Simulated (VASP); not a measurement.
# CdAu (Pm-3m) in VASP: further runs

CdAu is run at these levels: PBEsol; tasks: single point, relaxation of cell and atoms.

Program: VASP 6.6.1. These are calculated values, not measurements. Logs are shortened: lines on timing, memory, paths and dates and some standing lists are left out, and cuts for length are marked.

## 1. The cell of the first run

It takes space group Pm-3m (No. 221, cubic). The conventional cell has a = 3.318 Å, b = 3.318 Å, c = 3.318 Å, α = 90.00°, β = 90.00°, γ = 90.00°. Within 3.8 Å of Cd (site symmetry m-3m) lie 8 Au at 2.87 Å and 6 Cd at 3.32 Å. Au (site symmetry m-3m) has 8 Cd at 2.87 Å and 6 Au at 3.32 Å within 3.8 Å.

## 2. Single point, PBEsol

The input, INCAR:

```
SYSTEM = CdAu
  ALGO = Normal
  EDIFF = 1E-6
  ENCUT = 520
  GGA = PS
  ISIF = 2
  ISMEAR = -1
  LASPH = .True.
  LCHARG = .False.
  LREAL = .False.
  LWAVE = .False.
  NBANDS = 18
  NELM = 100
  PREC = Accurate
  SIGMA = 0.05
```

The input, KPOINTS:

```
k-points
0
Gamma
  8 8 8
  0 0 0
```

The input, POSCAR:

```
CdAu
1.0
    3.3182274657      0.0000000000      0.0000000000
    0.0000000000      3.3182274657      0.0000000000
    0.0000000000      0.0000000000      3.3182274657
Cd Au
1 1
Direct
    0.5000000000      0.5000000000      0.5000000000
    0.0000000000      0.0000000000      0.0000000000
```

Potentials or basis: VASP PAW PBE potentials, release 64 (Cd, Au).

On the command line:

```
$ cat potpaw_PBE.64/Cd/POTCAR potpaw_PBE.64/Au/POTCAR > POTCAR
$ mpirun -np 1 vasp_std > vasp.out
```

OUTCAR:

```text
SYSTEM = CdAu
   EDIFF = 1E-6
   ENCUT = 520
   GGA = PS
   ISIF = 2
   ISMEAR = -1
   LASPH = .True.
   LREAL = .False.
   NELM = 100
   PREC = Accurate

 ion  position               nearest neighbor table
   1  0.500  0.500  0.500-   2 2.87   2 2.87   2 2.87   2 2.87   2 2.87   2 2.87   2 2.87   2 2.87

   2  0.000  0.000  0.000-   1 2.87   1 2.87   1 2.87   1 2.87   1 2.87   1 2.87   1 2.87   1 2.87

  LATTYP: Found a simple cubic cell.
 ALAT       =     3.3182274657

  Lattice vectors:

 A1 = (   3.3182274657,   0.0000000000,   0.0000000000)
 A2 = (   0.0000000000,   3.3182274657,   0.0000000000)
 A3 = (   0.0000000000,   0.0000000000,   3.3182274657)

Analysis of symmetry for initial positions (statically):
=====================================================================
 Subroutine PRICEL returns:
 Original cell was already a primitive cell.

 Routine SETGRP: Setting up the symmetry group for a
 simple cubic supercell.

 Subroutine GETGRP returns: Found 48 space group operations
 (whereof 48 operations were pure point group operations)
 out of a pool of 48 trial point group operations.

The static configuration has the point symmetry O_h .

Analysis of symmetry for dynamics (positions and initial velocities):
=====================================================================
 Subroutine PRICEL returns:
 Original cell was already a primitive cell.

 Routine SETGRP: Setting up the symmetry group for a
 simple cubic supercell.

 Subroutine GETGRP returns: Found 48 space group operations
 (whereof 48 operations were pure point group operations)
 out of a pool of 48 trial point group operations.

The dynamic configuration has the point symmetry O_h .

 Subroutine INISYM returns: Found 48 space group operations
 (whereof 48 operations are pure point group operations),
 and found     1 'primitive' translations

----------------------------------------------------------------------------------------

                                     Primitive cell

  volume of cell :      36.5358

  direct lattice vectors                    reciprocal lattice vectors
     3.318227466  0.000000000  0.000000000     0.301365717  0.000000000  0.000000000
     0.000000000  3.318227466  0.000000000     0.000000000  0.301365717  0.000000000
     0.000000000  0.000000000  3.318227466     0.000000000  0.000000000  0.301365717

  length of vectors
     3.318227466  3.318227466  3.318227466     0.301365717  0.301365717  0.301365717

[... 79 lines left out ...]
   NELM   =    100;   NELMIN=  2; NELMDL= -5     # of ELM steps
   EDIFF  = 0.1E-05   stopping-criterion for ELM
   LREAL  =      F    real-space projection
   EDIFFG = 0.1E-04   stopping-criterion for IOM
   NSW    =      0    number of steps for IOM
   IBRION =     -1    ionic relax: 0-MD 1-quasi-New 2-CG
   NFREE  =      0    steps in history (QN), initial steepest desc. (CG)
   ISIF   =      2    stress and relaxation
   ISYM   =      2    0-nonsym 1-usesym 2-fastsym
   POTIM  = 0.5000    time-step for ionic-motion
   TEBEG  =    0.0;   TEEND  =   0.0 temperature during run
   PSTRESS=    0.0 pullay stress
   NELECT =      23.0000    total number of electrons
   NUPDOWN=      -1.0000    fix difference up-down
   EMIN   =  10.00;   EMAX   =-10.00  energy-range for DOS
   EFERMI =   0.00;   METHOD = LEGACY
   ISMEAR =    -1;   SIGMA  =   0.05  broadening in eV -4-tet -1-fermi 0-gaus
   EFERMI_NEDOS =   21; number of points for ismear=-14 and -15
   IALGO  =     38    algorithm
   IMIX   =      4    mixing-type and parameters
     AMIX     =   0.40;   BMIX     =  1.00
     AMIX_MAG =   1.60;   BMIX_MAG =  1.00
  volume/ion in A,a.u.               =      18.27       123.28
  Fermi-wavevector in a.u.,A,eV,Ry     =   1.403066  2.651409 26.784332  1.968593
  Thomas-Fermi vector in A             =   2.525765
   LORBIT       =      0    0 simple, 1 ext, 2 COOP (PROOUT), +10 PAW based schemes
   GGA     = PS    functional components
   LHFCALC =     F    Hartree Fock is set to
   AEXX    =    0.0000 exact exchange contribution
   IVDW    =     0    specifies the selected vdW correction
   LEPSILON=     F    determine dielectric tensor
   LRPA    =     F    only Hartree local field effects (RPA)
 non-spin polarized calculation
  energy-cutoff  :      520.00
  volume of cell :       36.54
 maximum number of plane-waves:      1021
 NGX is ok and might be reduce to    28
   NGX = 13   NGY = 13   NGZ = 13

 number of electron      23.0000005 magnetization

 Free energy of the ion-electron system (eV)
  ---------------------------------------------------
  ext. energy  EPLUGINS =         0.00000000
  ---------------------------------------------------
  free energy    TOTEN  =        -5.47481296 eV

  energy without entropy =       -5.47218096  energy(sigma->0) =       -5.47349696

 E-fermi :   6.1614     XC(G=0): -12.3043

 val. band max:        6.0472935979   @ k =   0.5000   0.3750   0.2500
 cond. band min:       6.3121691404   @ k =   0.3750   0.3750   0.1250
 fundamental gap:      0.2648755425
 Fermi energy:         6.1614205237

 k-point     1 :       0.0000    0.0000    0.0000
  band No.  band energies     occupation
      1      -3.6028      2.00000
      2      -3.2516      2.00000
      3      -3.2516      2.00000
      4      -2.4811      2.00000
      5      -2.4811      2.00000
      6      -2.4811      2.00000
[... 481 lines left out ...]
      5      -2.1419      2.00000
      6       0.2596      2.00000
[... 10 lines left out ...]
     17      17.8674      0.00000
     18      18.6836      0.00000

 [... further k-points ...]

------------------------ aborting loop because EDIFF is reached ----------------------------------------

  FORCE on cell =-STRESS in cart. coord.  units (eV):
  Direction    XX          YY          ZZ          XY          YZ          ZX
  --------------------------------------------------------------------------------------
  -------------------------------------------------------------------------------------
  Total        0.1160041      0.1160041      0.1160041      0.0000000     -0.0000000      0.0000000
  in kB        5.0870429      5.0870429      5.0870429      0.0000000     -0.0000000      0.0000000
  external PRESSURE =       5.0870429 kB  Pullay stress =       0.0000000 kB

 VOLUME and BASIS-vectors are now :
 -----------------------------------------------------------------------------
  energy-cutoff  :      520.00
  volume of cell :       36.54
      direct lattice vectors                 reciprocal lattice vectors
     3.318227466  0.000000000  0.000000000     0.301365717  0.000000000  0.000000000
     0.000000000  3.318227466  0.000000000     0.000000000  0.301365717  0.000000000
     0.000000000  0.000000000  3.318227466     0.000000000  0.000000000  0.301365717

 POSITION                                       TOTAL-FORCE (eV/Angst)
 -----------------------------------------------------------------------------------
      1.65911      1.65911      1.65911         0.000000      0.000000      0.000000
      0.00000      0.00000      0.00000         0.000000      0.000000      0.000000
 -----------------------------------------------------------------------------------
    total drift:                                0.000000      0.000000      0.000000

  FREE ENERGIE OF THE ION-ELECTRON SYSTEM (eV)
  ---------------------------------------------------
  free  energy   TOTEN  =        -5.4748129631 eV

  energy  without entropy=       -5.4721809578  energy(sigma->0) =       -5.47349696
```

OSZICAR:

```text
N       E                     dE             d eps       ncg     rms          rms(c)
DAV:   1     0.153692028690E+03    0.15369E+03   -0.11996E+04  1268   0.124E+03
DAV:   2    -0.267163895773E+01   -0.15636E+03   -0.15004E+03  1298   0.312E+02
DAV:   3    -0.590673287171E+01   -0.32351E+01   -0.32245E+01  1412   0.513E+01
DAV:   4    -0.591717410955E+01   -0.10441E-01   -0.10440E-01  1354   0.261E+00
DAV:   5    -0.591724981041E+01   -0.75701E-04   -0.75700E-04  1344   0.247E-01    0.886E+00
DAV:   6    -0.551338413090E+01    0.40387E+00   -0.11003E+00  1294   0.973E+00    0.551E+00
DAV:   7    -0.548119202159E+01    0.32192E-01   -0.46738E-02  1372   0.318E+00    0.311E+00
DAV:   8    -0.547500856840E+01    0.61835E-02   -0.12675E-02  1302   0.109E+00    0.230E-01
DAV:   9    -0.547480075350E+01    0.20781E-03   -0.14315E-03  1318   0.448E-01    0.124E-01
DAV:  10    -0.547481140177E+01   -0.10648E-04   -0.36568E-05  1336   0.682E-02    0.318E-02
DAV:  11    -0.547481295541E+01   -0.15536E-05   -0.38821E-06  1318   0.269E-02    0.335E-03
DAV:  12    -0.547481296314E+01   -0.77330E-08   -0.62870E-08   660   0.253E-03
   1 F= -.54748130E+01 E0= -.54734970E+01  d E =-.263201E-02
```

It took 20 s on 1 thread of Intel Xeon 8259CL, shared host; peak memory 0.17 GiB.

Results:

```yaml
Free_energy: -5.4748 eV
Pressure: 0.5 GPa
Band_gap_on_the_k_mesh: zero (an odd number of electrons rules out a gap without spin polarisation)
```

Levels at points of the mesh, in eV from the Fermi level:
```tsv
k point	band 9	band 10	band 11	band 12	band 13	band 14
(0.00, 0.00, 0.00)	-3.59	-3.59	-3.59	4.86	4.86	4.86
(0.50, 0.00, 0.00)	-4.59	-4.59	-3.83	-2.58	10.65	10.65
(0.50, 0.50, 0.00)	-3.77	-3.19	-1.67	-1.67	0.51	2.52
(0.50, 0.50, 0.50)	-3.15	-3.15	2.03	2.30	3.99	3.99
```

Caveat: the PAW data sets were made with another functional, which shifts forces and pressure a little; spin-orbit coupling is left out, which moves the levels of the heavy elements.

## 3. Relaxation of cell and atoms, PBEsol

The input, INCAR:

```
PREC = Accurate ; ENCUT = 600
EDIFF = 1E-6 ; ISMEAR = -1
SIGMA = 0.05 ; LREAL = F
LASPH = T ; NELM = 80
ALGO = Normal ; ISIF = 3
LWAVE = F ; LCHARG = F
GGA = PS ; IBRION = 2
NSW = 80 ; EDIFFG = -0.03
```

The input, KPOINTS:

```
Automatic mesh
0
Gamma
  8 8 8
```

The input, POSCAR:

```
CdAu
1.0
    3.3200000000      0.0000000000      0.0000000000
    0.0000000000      3.3200000000      0.0000000000
    0.0000000000      0.0000000000      3.3200000000
Cd Au
1 1
Direct
    0.5000000000      0.5000000000      0.5000000000
    0.0000000000      0.0000000000      0.0000000000
```

Potentials or basis: VASP PAW PBE potentials, release 64 (Cd, Au).

On the command line:

```
$ cat potpaw_PBE.64/Cd/POTCAR potpaw_PBE.64/Au/POTCAR > POTCAR
$ mpirun -np 1 vasp_std > vasp.out
```

OUTCAR:

```text
PREC = Accurate
   ENCUT = 600
   EDIFF = 1E-6
   ISMEAR = -1
   LREAL = F
   LASPH = T
   NELM = 80
   ISIF = 3
   GGA = PS
   IBRION = 2
   NSW = 80
   EDIFFG = -0.03

 ion  position               nearest neighbor table
   1  0.500  0.500  0.500-   2 2.88   2 2.88   2 2.88   2 2.88   2 2.88   2 2.88   2 2.88   2 2.88

   2  0.000  0.000  0.000-   1 2.88   1 2.88   1 2.88   1 2.88   1 2.88   1 2.88   1 2.88   1 2.88

  LATTYP: Found a simple cubic cell.
 ALAT       =     3.3200000000

  Lattice vectors:

 A1 = (   3.3200000000,   0.0000000000,   0.0000000000)
 A2 = (   0.0000000000,   3.3200000000,   0.0000000000)
 A3 = (   0.0000000000,   0.0000000000,   3.3200000000)

Analysis of symmetry for initial positions (statically):
=====================================================================
 Subroutine PRICEL returns:
 Original cell was already a primitive cell.

 Routine SETGRP: Setting up the symmetry group for a
 simple cubic supercell.

 Subroutine GETGRP returns: Found 48 space group operations
 (whereof 48 operations were pure point group operations)
[... 226 lines left out ...]
      7       1.1856      2.00000
      8       1.1856      2.00000
      9       2.5040      2.00000
     10       2.5040      2.00000
     11       2.5040      2.00000
     12      10.9347      0.00000
     13      10.9347      0.00000
     14      10.9347      0.00000
[... 401 lines left out ...]
      2      -2.9169      2.00000
      3      -2.8879      2.00000
      4      -2.8575      2.00000
      5      -2.2074      2.00000
      6       0.2145      2.00000
      7       1.4003      2.00000
      8       1.7153      2.00000
      9       1.8268      2.00000
     10       2.5990      2.00000
     11       4.3577      2.00000
     12       4.6831      2.00000
     13       8.3327      0.00000
     14       9.5072      0.00000
     15      15.2828      0.00000

 [... further k-points ...]

------------------------ aborting loop because EDIFF is reached ----------------------------------------

  FORCE on cell =-STRESS in cart. coord.  units (eV):
  Direction    XX          YY          ZZ          XY          YZ          ZX
  --------------------------------------------------------------------------------------
  -------------------------------------------------------------------------------------
  Total       -0.0556721     -0.0556721     -0.0556721     -0.0000000      0.0000000      0.0000000
  in kB       -2.4258925     -2.4258925     -2.4258925     -0.0000000      0.0000000      0.0000000
  external PRESSURE =      -2.4258925 kB  Pullay stress =       0.0000000 kB

 VOLUME and BASIS-vectors are now :
 -----------------------------------------------------------------------------
  energy-cutoff  :      600.00
  volume of cell :       36.77
      direct lattice vectors                 reciprocal lattice vectors
     3.325258823  0.000000000 -0.000000000     0.300728471 -0.000000000 -0.000000000
     0.000000000  3.325258823 -0.000000000    -0.000000000  0.300728471 -0.000000000
     0.000000000  0.000000000  3.325258823     0.000000000  0.000000000  0.300728471

 POSITION                                       TOTAL-FORCE (eV/Angst)
 -----------------------------------------------------------------------------------
      1.66263      1.66263      1.66263         0.000000      0.000000      0.000000
      0.00000      0.00000      0.00000        -0.000000     -0.000000     -0.000000
 -----------------------------------------------------------------------------------
    total drift:                                0.000000      0.000000      0.000000

  FREE ENERGIE OF THE ION-ELECTRON SYSTEM (eV)
  ---------------------------------------------------
  free  energy   TOTEN  =        -5.4748039337 eV

  energy  without entropy=       -5.4722528522  energy(sigma->0) =       -5.47352839

 reached required accuracy - stopping structural energy minimisation
```

Run time: 29 s. Hardware: 1 thread of Intel Xeon 8259CL, shared host; peak memory 0.18 GiB.

What came out:

```
Free energy                           : -5.4748 eV
Relaxed volume                        : 18.38 Å³/atom
Relaxed cell                          : a = 3.325 Å, b = 3.325 Å, c = 3.325 Å, α = 90.00°, β = 90.00°, γ = 90.00°
Space group after relaxing (to 0.1 Å) : Pm-3m (No. 221)
Energy gained by relaxing             : 0.0 meV/atom
Ionic steps                           : 2
Pressure after relaxing               : -0.2 GPa
Band gap on the k mesh                : zero (an odd number of electrons rules out a gap without spin polarisation)
```

Final structure:
```cif
data_structure
_symmetry_space_group_name_H-M 'P 1'
_symmetry_Int_Tables_number 1
_cell_length_a 3.3253
_cell_length_b 3.3253
_cell_length_c 3.3253
_cell_angle_alpha 90.000
_cell_angle_beta 90.000
_cell_angle_gamma 90.000
_cell_volume 36.77
loop_
_atom_site_label
_atom_site_type_symbol
_atom_site_fract_x
_atom_site_fract_y
_atom_site_fract_z
_atom_site_occupancy
Cd1 Cd 0.50000 0.50000 0.50000 1
Au1 Au 0.00000 0.00000 0.00000 1
```

Levels at points of the mesh, in eV from the Fermi level:
```csv
k point,band 7,band 8,band 9,band 10,band 11,band 12,band 13,band 14,band 15
"(0.00, 0.00, 0.00)",-4.90,-4.90,-3.58,-3.58,-3.58,4.85,4.85,4.85,8.24
"(0.50, 0.00, 0.00)",-5.23,-4.82,-4.56,-4.56,-3.81,-2.57,10.61,10.61,10.97
"(0.50, 0.50, 0.00)",-4.57,-3.76,-3.76,-3.18,-1.64,-1.64,0.49,2.48,11.05
"(0.50, 0.50, 0.50)",-5.71,-5.71,-3.15,-3.15,2.01,2.28,3.97,3.97,3.97
```

Caveat: the PAW data sets were made with another functional, which shifts forces and pressure a little; spin-orbit coupling is left out, which moves the levels of the heavy elements. Zero-point motion and thermal expansion aren't in these numbers.
